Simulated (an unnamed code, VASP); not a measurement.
# Cross-check of CO2 between VASP and the unnamed code, part 2 of 2

One calculation is typed for both programs; each brings its own data sets. How far apart do they land? Of the first pair: The structure shown is the start of the unnamed-code relaxation below; VASP solves that cell, so the two are compared at the walk's first step.

VASP 6.6.1 and the unnamed code.

So far. Step 3 (VASP: single point, LDA, start cell, pair 1): The run ends at a pressure of -3.98 GPa, with forces up to 0.62 eV/Å.

**4. Side by side**

Known differences besides the potentials themselves: fixed occupations in the unnamed code, narrow Gaussian smearing in VASP; the cutoff is 260 eV in the unnamed code and 520 eV in VASP; VASP's log shows a relativistic correction to its local exchange, the unnamed code's none; the unnamed code's log warns that its cutoff lies below the recommended one. Total energies have different zeros and are not compared.

Forces (eV/Å; atoms numbered as in POSCAR):

| atom | unnamed code x, y, z | VASP x, y, z |
| --- | --- | --- |
| C1 | 0.000, 0.000, 0.000 | 0.000, 0.000, 0.000 |
| C2 | 0.000, 0.000, 0.000 | 0.000, 0.000, 0.000 |
| O3 | 0.000, -0.202, 0.000 | 0.000, 0.617, 0.000 |
| O4 | 0.000, 0.202, 0.000 | 0.000, -0.617, 0.000 |
| O5 | 0.202, 0.000, 0.000 | -0.617, 0.000, 0.000 |
| O6 | -0.202, 0.000, 0.000 | 0.617, 0.000, 0.000 |

The forces differ by 386 meV/Å r.m.s., where the r.m.s. force is 0.095 eV/Å in the unnamed code and 0.291 eV/Å in VASP: the atoms lie near their places of rest in the unnamed code, so a percentage would say little (all taken over all components).

**5. The unnamed code: relaxation, LDA**

This run makes the geometry at which the two programs are then compared.

The structure compared here is the end of the unnamed-code relaxation.

This is the run of step 2 again, met here at its other cell.

**6. VASP: single point, LDA, cell relaxed in part, pair 2**

The same cell, functional (in two slightly different forms) and mesh now go to VASP, with its own data sets.

Input file INCAR:

```
SYSTEM = CO2
PREC = Accurate
ENCUT = 600
EDIFF = 1E-06
NELM = 120
ISMEAR = 0
SIGMA = 0.01
LREAL = .FALSE.
ALGO = Normal
GGA = PW92
NBANDS = 22
LORBIT = 11
LWAVE = .FALSE.
LCHARG = .FALSE.
ISIF = 2
LASPH = .TRUE.
GGA_COMPAT = .FALSE.
EFERMI = MIDGAP
KPAR = 2
```

Input file POSCAR:

```
CO2
1.0
   -1.9660822871      1.9660822871      2.8692096812
    1.9660822871     -1.9660822871      2.8692096812
    1.9660822871      1.9660822871     -2.8692096812
C O
2 4
Direct
    0.7500000000      0.2500000000      0.5000000000
    0.0000000000      1.0000000000      0.0000000000
    0.6996299962      0.1250000000      0.0746299962
    0.0503700038      0.6250000000      0.9253700038
    0.3750000000      0.3003700038      0.4253700038
    0.8750000000      0.9496299962      0.5746299962
```

Input file KPOINTS:

```
Automatic mesh
0
Gamma
4 4 4
0 0 0
```

PAW data sets: C and O (LDA family, release 64).

The run is started by

```bash
> mpirun -np 2 vasp_std
```

Numbers of over 12 decimals in the logs are rounded to 6 here.

The log of the run:

```text
[banner, memory and clock lines left out]
running    2 mpi-ranks, on    1 nodes
[...]
[... a notice as in an earlier step ...]

 LDA part: xc-table for (Slater(with rela. corr.)+PW92), standard interpolation
 POSCAR, INCAR and KPOINTS ok, starting setup
[...]
entering main loop
       N       E                     dE             d eps       ncg     rms          rms(c)
DAV:   1     0.170113193087E+03    0.17011E+03   -0.20689E+04   572   0.163E+03
DAV:   2    -0.442046403756E+02   -0.21432E+03   -0.20681E+03   758   0.337E+02
DAV:   3    -0.521461986180E+02   -0.79416E+01   -0.79059E+01   728   0.650E+01
DAV:   4    -0.522197197382E+02   -0.73521E-01   -0.73438E-01   698   0.717E+00
[...]
DAV:  11    -0.491218854450E+02    0.41594E-04   -0.15179E-04   692   0.958E-02    0.189E-02
DAV:  12    -0.491218853629E+02    0.82077E-07   -0.12809E-05   692   0.288E-02    0.377E-03
DAV:  13    -0.491218853253E+02    0.37664E-07   -0.19019E-06   450   0.101E-02
   1 F= -.49121885E+02 E0= -.49121885E+02  d E =0.000000E+00
```

From OUTCAR (step 6):

```text
  Total       -2.7109287     -2.7109287      0.0417157      0.0000000      0.0000000      0.0000000
  in kB      -97.9045808    -97.9045808      1.5065514      0.0000000      0.0000000      0.0000000
  external PRESSURE =     -64.7675367 kB  Pullay stress =       0.0000000 kB

 POSITION                                       TOTAL-FORCE (eV/Angst)
 -----------------------------------------------------------------------------------
     -0.00000      1.96608      1.43460         0.000000      0.000000      0.000000
      0.00000      0.00000      0.00000         0.000000      0.000000     -0.000000
     -0.98304      1.27650      2.15191         0.000000      0.843768      0.000000
      2.94912      0.68958     -0.71730         0.000000     -0.843768     -0.000000
      0.68958      0.98304      0.71730        -0.843768      0.000000     -0.000000
      1.27650      0.98304      3.58651         0.843768      0.000000      0.000000
 -----------------------------------------------------------------------------------
    total drift:                                0.000002      0.000002      0.000002

  FREE ENERGIE OF THE ION-ELECTRON SYSTEM (eV)
  ---------------------------------------------------
  free  energy   TOTEN  =       -49.1218853253 eV

  energy  without entropy=      -49.1218853253  energy(sigma->0) =      -49.12188533

[... 1 part as in an earlier step ...]

[... 2 further parts left out ...]
[key lines of the parts left out:]
E-fermi :   6.2203
```

The run ends at a pressure of -6.48 GPa, with forces up to 0.84 eV/Å.

**7. Side by side**

What differs besides the data sets and the points named for the pairs above, as far as they apply: the cutoff is 260 eV in the unnamed code and 600 eV in VASP; the unnamed code's pressure holds a Pulay correction, VASP's none. Total energies have different zeros and are not compared.

Both answers:

| quantity | unnamed code | VASP | difference |
| --- | --- | --- | --- |
| pressure (GPa) | 3.74 | -6.48 | +10.22 |
| gap on the k mesh (eV) | 7.413 | 7.288 | +0.125 |

Forces (eV/Å; atoms numbered as in POSCAR):

| atom | unnamed code x, y, z | VASP x, y, z |
| --- | --- | --- |
| C1 | 0.000, 0.000, 0.000 | 0.000, 0.000, 0.000 |
| C2 | 0.000, 0.000, 0.000 | 0.000, 0.000, 0.000 |
| O3 | 0.000, 0.000, 0.000 | 0.000, 0.844, 0.000 |
| O4 | 0.000, 0.000, 0.000 | 0.000, -0.844, 0.000 |
| O5 | 0.000, 0.000, 0.000 | -0.844, 0.000, 0.000 |
| O6 | 0.000, 0.000, 0.000 | 0.844, 0.000, 0.000 |

The forces differ by 398 meV/Å r.m.s., where the r.m.s. force is 0.000 eV/Å in the unnamed code and 0.398 eV/Å in VASP: the atoms lie near their places of rest in the unnamed code, so a percentage would say little (all taken over all components). A gap on the mesh is an upper bound, since the band edges may lie between its points.

**8. Outcome**

```yaml
r_m_s_force_difference_single_point_lda_start_cell_pair_1: 133 % of the r.m.s. force
r_m_s_force_difference_single_point_lda_cell_relaxed_in_part_pair_2: 100 % of the r.m.s. force
difference_in_pressure_single_point_lda_cell_relaxed_in_part_pair_2: 10 GPa
difference_in_gap_on_the_k_mesh_single_point_lda_cell_relaxed_in_part_pair_2: 0.12 eV
```

The r.m.s. force difference is 133 % of the r.m.s. force (single point, LDA, start cell, pair 1), beyond the 3 % picked in this series as the mark of a large difference. What causes the difference of the single point, LDA, start cell, pair 1 pair stays open here; the unnamed code's own log doubts the convergence of this run. By the marks of this series, far apart in the single point, LDA, cell relaxed in part, pair 2 pair: the r.m.s. force difference, 100 % of the r.m.s. force, the difference in pressure, 10 GPa and the difference in gap on the k mesh, 0.12 eV. What causes the difference of the single point, LDA, cell relaxed in part, pair 2 pair stays open here; the unnamed code's own log doubts the convergence of this run. How closely two codes agree says nothing of how well the functional describes the real material.

[Lines on the potential files, build, host, timing and source positions are cut from VASP's logs without a mark.]

[Logs are printed without paths, hosts, clocks, repeated set-up lines and the standing remarks that a program may print on its own settings, such as how far it seeks lower states.]

[Hosts, paths, dates, database ids (printed as entryN), source tags and the programs' standing remarks are cut or masked in the printed files.]

[VASP runs that did not converge can be left out without a line of their own.]
